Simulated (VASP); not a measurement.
# Mg3Zr (Pm-3m) in VASP: notebook

Mg3Zr is run at these levels: slater exchange, pbesol correlation; tasks: single point.

Program: VASP 6.6.1. These are calculated values, not measurements. Logs are shortened: lines on timing, memory, paths and dates and some standing lists are left out, and cuts for length are marked.

## (1) The cell of the first run

The structure is cubic, space group Pm-3m (No. 221). The conventional cell has a = 4.501 Å, b = 4.501 Å, c = 4.501 Å, α = 90.00°, β = 90.00°, γ = 90.00°. Within 4.2 Å of Mg (site symmetry 4/mmm) lie 8 Mg at 3.18 Å and 4 Zr at 3.18 Å. Within 4.2 Å of Zr (site symmetry m-3m) lie 12 Mg at 3.18 Å.

## (2) Single point, slater exchange, pbesol correlation

INCAR

```
SYSTEM = Mg3Zr
PREC = Accurate ; ENCUT = 600
EDIFF = 1E-6 ; ISMEAR = -1
SIGMA = 0.1 ; LREAL = .False.
LASPH = .True. ; NELM = 120
ALGO = Normal ; ISIF = 2
LWAVE = .False. ; LCHARG = .True.
GGA = LIBXC ; LIBXC1 = LDA_X
LIBXC2 = GGA_C_PBE_SOL ; LELF = .True.
LVHAR = .True. ; NBANDS = 17
GGA_COMPAT = .False.
```

KPOINTS

```
regular mesh
0
Gamma
  5 5 5
  0 0 0
```

POSCAR

```
Mg3Zr
1.0
    4.5006617694      0.0000000000      0.0000000000
    0.0000000000      4.5006617694      0.0000000000
    0.0000000000      0.0000000000      4.5006617694
Mg Zr
3 1
Direct
    0.5000000000      0.5000000000      0.0000000000
    0.5000000000      0.0000000000      0.5000000000
    0.0000000000      0.5000000000      0.5000000000
    0.0000000000      0.0000000000      0.0000000000
```

Potentials or basis: VASP PAW PBE potentials, release 64 (Mg, Zr_sv).

Started as:

```sh
$ cat potpaw_PBE.64/Mg/POTCAR potpaw_PBE.64/Zr_sv/POTCAR > POTCAR
$ mpirun -np 1 vasp_std > vasp.out
```

OUTCAR:

```text
SYSTEM = Mg3Zr
   PREC = Accurate
   ENCUT = 600
   EDIFF = 1E-6
   ISMEAR = -1
   LREAL = .False.
   LASPH = .True.
   NELM = 120
   ISIF = 2
   GGA = LIBXC

 ion  position               nearest neighbor table
   1  0.500  0.500  0.000-   2 3.18   3 3.18   4 3.18   2 3.18   3 3.18   2 3.18   4 3.18   2 3.18
                             3 3.18   4 3.18   3 3.18   4 3.18
   2  0.500  0.000  0.500-   1 3.18   3 3.18   4 3.18   1 3.18   4 3.18   1 3.18   3 3.18   1 3.18
                             3 3.18   4 3.18   4 3.18   3 3.18
   3  0.000  0.500  0.500-   1 3.18   2 3.18   4 3.18   1 3.18   4 3.18   2 3.18   4 3.18   4 3.18
                             1 3.18   2 3.18   1 3.18   2 3.18
   4  0.000  0.000  0.000-   1 3.18   2 3.18   3 3.18   2 3.18   3 3.18   1 3.18   3 3.18   3 3.18
                             1 3.18   2 3.18   2 3.18   1 3.18

  LATTYP: Found a simple cubic cell.
 ALAT       =     4.5006617694

  Lattice vectors:

 A1 = (   4.5006617694,   0.0000000000,   0.0000000000)
 A2 = (   0.0000000000,   4.5006617694,   0.0000000000)
 A3 = (   0.0000000000,   0.0000000000,   4.5006617694)

Analysis of symmetry for initial positions (statically):
=====================================================================
 Subroutine PRICEL returns:
 Original cell was already a primitive cell.

 Routine SETGRP: Setting up the symmetry group for a
 simple cubic supercell.

 Subroutine GETGRP returns: Found 48 space group operations
 (whereof 48 operations were pure point group operations)
 out of a pool of 48 trial point group operations.

The static configuration has the point symmetry O_h .

Analysis of symmetry for dynamics (positions and initial velocities):
=====================================================================
 Subroutine PRICEL returns:
 Original cell was already a primitive cell.

 Routine SETGRP: Setting up the symmetry group for a
 simple cubic supercell.

 Subroutine GETGRP returns: Found 48 space group operations
 (whereof 48 operations were pure point group operations)
 out of a pool of 48 trial point group operations.

The dynamic configuration has the point symmetry O_h .

 Subroutine INISYM returns: Found 48 space group operations
 (whereof 48 operations are pure point group operations),
 and found     1 'primitive' translations

----------------------------------------------------------------------------------------
[... 81 lines left out ...]
   NELM   =    120;   NELMIN=  2; NELMDL= -5     # of ELM steps
   EDIFF  = 0.1E-05   stopping-criterion for ELM
   LREAL  =      F    real-space projection
   EDIFFG = 0.1E-04   stopping-criterion for IOM
   NSW    =      0    number of steps for IOM
   IBRION =     -1    ionic relax: 0-MD 1-quasi-New 2-CG
   NFREE  =      0    steps in history (QN), initial steepest desc. (CG)
   ISIF   =      2    stress and relaxation
   ISYM   =      2    0-nonsym 1-usesym 2-fastsym
   POTIM  = 0.5000    time-step for ionic-motion
   TEBEG  =    0.0;   TEEND  =   0.0 temperature during run
   PSTRESS=    0.0 pullay stress
   NELECT =      18.0000    total number of electrons
   NUPDOWN=      -1.0000    fix difference up-down
   EMIN   =  10.00;   EMAX   =-10.00  energy-range for DOS
   EFERMI =   0.00;   METHOD = LEGACY
   ISMEAR =    -1;   SIGMA  =   0.10  broadening in eV -4-tet -1-fermi 0-gaus
   EFERMI_NEDOS =   21; number of points for ismear=-14 and -15
   IALGO  =     38    algorithm
   IMIX   =      4    mixing-type and parameters
     AMIX     =   0.40;   BMIX     =  1.00
     AMIX_MAG =   1.60;   BMIX_MAG =  1.00
  volume/ion in A,a.u.               =      22.79       153.80
  Fermi-wavevector in a.u.,A,eV,Ry     =   0.953285  1.801447 12.364318  0.908752
  Thomas-Fermi vector in A             =   2.081926
   LORBIT       =      0    0 simple, 1 ext, 2 COOP (PROOUT), +10 PAW based schemes
   GGA     = LIBXC    functional components
   LHFCALC =     F    Hartree Fock is set to
   AEXX    =    0.0000 exact exchange contribution
   IVDW    =     0    specifies the selected vdW correction
   LEPSILON=     F    determine dielectric tensor
   LRPA    =     F    only Hartree local field effects (RPA)
 non-spin polarized calculation
  energy-cutoff  :      600.00
  volume of cell :       91.17
 maximum number of plane-waves:      3060
 NGX is ok and might be reduce to    36
   NGX = 17   NGY = 17   NGZ = 17

 number of electron      18.0000000 magnetization

 Free energy of the ion-electron system (eV)
  ---------------------------------------------------
  ext. energy  EPLUGINS =         0.00000000
  ---------------------------------------------------
  free energy    TOTEN  =       -17.56792361 eV

  energy without entropy =      -17.43001102  energy(sigma->0) =      -17.49896732

 E-fermi :   3.6225     XC(G=0):  -9.4722

 val. band max:        3.5501184863   @ k =   0.4000   0.4000   0.2000
 cond. band min:       3.6929788219   @ k =   0.4000   0.2000   0.2000
 fundamental gap:      0.1428603356
 Fermi energy:         3.6225491961

 k-point     1 :       0.0000    0.0000    0.0000
  band No.  band energies     occupation
      1     -45.1427      2.00000
      2     -23.2110      2.00000
      3     -23.2110      2.00000
      4     -23.2110      2.00000
      5      -2.6847      2.00000
      6       2.4682      1.99998
[... 177 lines left out ...]
      4     -23.2227      2.00000
      5       0.6010      2.00000
      6       1.5801      2.00000
[... 9 lines left out ...]
     16       8.0882      0.00000
     17       8.3383      0.00000

------------------------ aborting loop because EDIFF is reached ----------------------------------------

  FORCE on cell =-STRESS in cart. coord.  units (eV):
  Direction    XX          YY          ZZ          XY          YZ          ZX
  --------------------------------------------------------------------------------------
  -------------------------------------------------------------------------------------
  Total       -3.5534400     -3.5534400     -3.5534400      0.0000000     -0.0000000      0.0000000
  in kB      -62.4497115    -62.4497115    -62.4497115      0.0000000     -0.0000000      0.0000000
  external PRESSURE =     -62.4497115 kB  Pullay stress =       0.0000000 kB

 VOLUME and BASIS-vectors are now :
 -----------------------------------------------------------------------------
  energy-cutoff  :      600.00
  volume of cell :       91.17
      direct lattice vectors                 reciprocal lattice vectors
     4.500661769  0.000000000  0.000000000     0.222189547  0.000000000  0.000000000
     0.000000000  4.500661769  0.000000000     0.000000000  0.222189547  0.000000000
     0.000000000  0.000000000  4.500661769     0.000000000  0.000000000  0.222189547

 POSITION                                       TOTAL-FORCE (eV/Angst)
 -----------------------------------------------------------------------------------
      2.25033      2.25033      0.00000         0.000000      0.000000      0.000000
      2.25033      0.00000      2.25033         0.000000      0.000000      0.000000
      0.00000      2.25033      2.25033         0.000000      0.000000      0.000000
      0.00000      0.00000      0.00000         0.000000      0.000000      0.000000
 -----------------------------------------------------------------------------------
    total drift:                                0.000000     -0.000000     -0.000000

  FREE ENERGIE OF THE ION-ELECTRON SYSTEM (eV)
  ---------------------------------------------------
  free  energy   TOTEN  =       -17.5679236069 eV

  energy  without entropy=      -17.4300110241  energy(sigma->0) =      -17.49896732
```

OSZICAR:

```text
N       E                     dE             d eps       ncg     rms          rms(c)
DAV:   1     0.945498713482E+02    0.94550E+02   -0.83101E+03   340   0.101E+03
DAV:   2    -0.135558520520E+02   -0.10811E+03   -0.10495E+03   455   0.216E+02
DAV:   3    -0.183856100968E+02   -0.48298E+01   -0.47671E+01   588   0.375E+01
DAV:   4    -0.184710843512E+02   -0.85474E-01   -0.85428E-01   404   0.496E+00
DAV:   5    -0.184731646670E+02   -0.20803E-02   -0.20801E-02   514   0.587E-01    0.801E+00
DAV:   6    -0.176871101416E+02    0.78605E+00   -0.23335E+00   366   0.769E+00    0.237E+00
DAV:   7    -0.176018065920E+02    0.85304E-01   -0.14041E-01   423   0.189E+00    0.130E+00
DAV:   8    -0.175688707897E+02    0.32936E-01   -0.51812E-02   421   0.111E+00    0.253E-01
DAV:   9    -0.175679874322E+02    0.88336E-03   -0.22206E-03   424   0.361E-01    0.465E-02
DAV:  10    -0.175679267804E+02    0.60652E-04   -0.14236E-04   467   0.787E-02    0.972E-03
DAV:  11    -0.175679237898E+02    0.29906E-05   -0.79654E-06   416   0.207E-02    0.404E-03
DAV:  12    -0.175679236069E+02    0.18292E-06   -0.82105E-07   219   0.542E-03
   1 F= -.17567924E+02 E0= -.17498967E+02  d E =-.137913E+00
```

stdout:

```text
POSCAR found type information on POSCAR MgZr
 POSCAR found :  2 types and       4 ions
 scaLAPACK will be used
 -----------------------------------------------------------------------------
|                                                                             |
|                                                                             |
|     You enforced a specific xc type in the INCAR file but a different       |
|     I HOPE YOU KNOW WHAT YOU ARE DOING!                                     |
|                                                                             |
 -----------------------------------------------------------------------------

 LDA part: xc-table for (None,None), standard interpolation
 POSCAR, INCAR and KPOINTS ok, starting setup
 FFT: planning ... GRIDC
 FFT: planning ... GRID_SOFT
 FFT: planning ... GRID
 WAVECAR not read
 entering main loop
```

Run time: 23 s. Hardware: 1 thread of Intel Xeon Platinum 8259CL at 2.50GHz (Skylake/Cascade Lake), shared host; peak memory 0.21 GiB.

Results:

```yaml
Free_energy: -17.5679 eV
Pressure: -6.2 GPa
Band_gap_on_the_k_mesh: zero (bands 9 and 10 overlap by 1.26 eV)
```

Caveat: the cell stands under tension; the PAW data sets were made with another functional, which shifts forces and pressure a little.

## (3) Single point, slater exchange, pbesol correlation

This run uses another cell than the first one, of 23.67 Å³/atom.

INCAR

```
ALGO     = Normal         # electronic algorithm
EDIFF    = 1E-6           # SCF threshold, eV
ENCUT    = 600            # plane-wave cutoff, eV
GGA      = LIBXC          # functional
GGA_COMPAT= False        
ISIF     = 2              # what is computed and relaxed
ISMEAR   = -1             # smearing method
LASPH    = True           # aspherical terms in the spheres
LCHARG   = False          # write CHGCAR
LIBXC1   = LDA_X        
LIBXC2   = GGA_C_PBE_SOL
LREAL    = False          # projectors in reciprocal space
LWAVE    = False          # write WAVECAR
NBANDS   = 17             # bands
NELM     = 120            # most SCF steps
PREC     = Accurate       # precision mode
SIGMA    = 0.1            # smearing width, eV
```

KPOINTS

```
k-points
0
Gamma
  5 5 5
```

POSCAR

```
Mg3Zr
1.0
    4.5576382201      0.0000000000      0.0000000000
    0.0000000000      4.5576382201      0.0000000000
    0.0000000000      0.0000000000      4.5576382201
Mg Zr
3 1
Direct
    0.5000000000      0.5000000000      0.0000000000
    0.5000000000      0.0000000000      0.5000000000
    0.0000000000      0.5000000000      0.5000000000
    0.0000000000      0.0000000000      0.0000000000
```

Potentials or basis: VASP PAW PBE potentials, release 64 (Mg, Zr_sv).

Started as:

```sh
$ cat potpaw_PBE.64/Mg/POTCAR potpaw_PBE.64/Zr_sv/POTCAR > POTCAR
$ mpirun -np 1 vasp_std > vasp.out
```

Run time: 28 s. Hardware: 1 thread of Intel Xeon Platinum 8259CL at 2.50GHz (Skylake/Cascade Lake), shared host; peak memory 0.21 GiB.

The run converged. Its results:

```
Free energy            : -17.4159 eV
Pressure               : -7.6 GPa
Band gap on the k mesh : zero (bands 9 and 10 overlap by 1.22 eV)
```

Levels at points of the mesh, in eV from the Fermi level:
```
           k point  band 5  band 6  band 7  band 8  band 9  band 10  band 11  band 12
(0.00, 0.00, 0.00)   -6.18   -1.11   -1.11    0.71    0.71     0.71     1.02     1.02
```

Caveat: the cell stands under tension; the PAW data sets were made with another functional, which shifts forces and pressure a little.

## (4) Single point, slater exchange, pbesol correlation

This run uses another cell than the first one, of 24.54 Å³/atom.

INCAR

```
PREC = Accurate ; ENCUT = 600
EDIFF = 1E-6 ; ISMEAR = -1
SIGMA = 0.1 ; LREAL = F
LASPH = T ; NELM = 120
ALGO = Normal ; ISIF = 2
LWAVE = F ; LCHARG = F
GGA = LIBXC ; LIBXC1 = LDA_X
LIBXC2 = GGA_C_PBE_SOL ; NBANDS = 17
GGA_COMPAT = F
```

KPOINTS

```
Automatic mesh
0
Gamma
  5 5 5
```

POSCAR

```
Mg3Zr
1.0
    4.6132246523      0.0000000000      0.0000000000
    0.0000000000      4.6132246523      0.0000000000
    0.0000000000      0.0000000000      4.6132246523
Mg Zr
3 1
Direct
    0.5000000000      0.5000000000      0.0000000000
    0.5000000000      0.0000000000      0.5000000000
    0.0000000000      0.5000000000      0.5000000000
    0.0000000000      0.0000000000      0.0000000000
```

Started as:

```sh
$ cat potpaw_PBE.64/Mg/POTCAR potpaw_PBE.64/Zr_sv/POTCAR > POTCAR
$ mpirun -np 1 vasp_std > vasp.out
```

Wall time 32 s (1 thread of Intel Xeon Platinum 8259CL at 2.50GHz (Skylake/Cascade Lake), shared host); peak memory 0.24 GiB.

The run converged. Its results:

| Property | Result |
| --- | --- |
| Free energy | -17.2363 eV |
| Pressure | -8.8 GPa |
| Band gap on the k mesh | zero (bands 9 and 10 overlap by 1.19 eV) |

Levels at points of the mesh, in eV from the Fermi level:
| k point | band 5 | band 6 | band 7 | band 8 | band 9 | band 10 | band 11 | band 12 |
| --- | --- | --- | --- | --- | --- | --- | --- | --- |
| (0.00, 0.00, 0.00) | -6.07 | -1.07 | -1.07 | 0.67 | 0.67 | 0.67 | 0.98 | 0.98 |

Caveat: the cell stands under tension; the PAW data sets were made with another functional, which shifts forces and pressure a little.

## (5) The runs side by side

| cell | gap on the mesh (eV) | pressure (GPa) |
| --- | --- | --- |
| a = 4.501 Å, 4 atoms | none | -6.2 |
| a = 4.558 Å, 4 atoms | none | -7.6 |
| a = 4.613 Å, 4 atoms | none | -8.8 |

Alike in all rows: task single point; level slater exchange, pbesol correlation; potentials or basis VASP PAW PBE potentials, release 64 (Mg, Zr_sv); no spin polarisation; k mesh 5 × 5 × 5; cutoff (eV) 600; smearing fermi-dirac 0.1 eV.

Caveats: the cell stands under tension; the PAW data sets were made with another functional, which shifts forces and pressure a little.

Total energies depend on the potentials used, so only differences within one code and one set of settings carry meaning.

The gap in the log of VASP goes by the Fermi energy; the results here count the filled bands.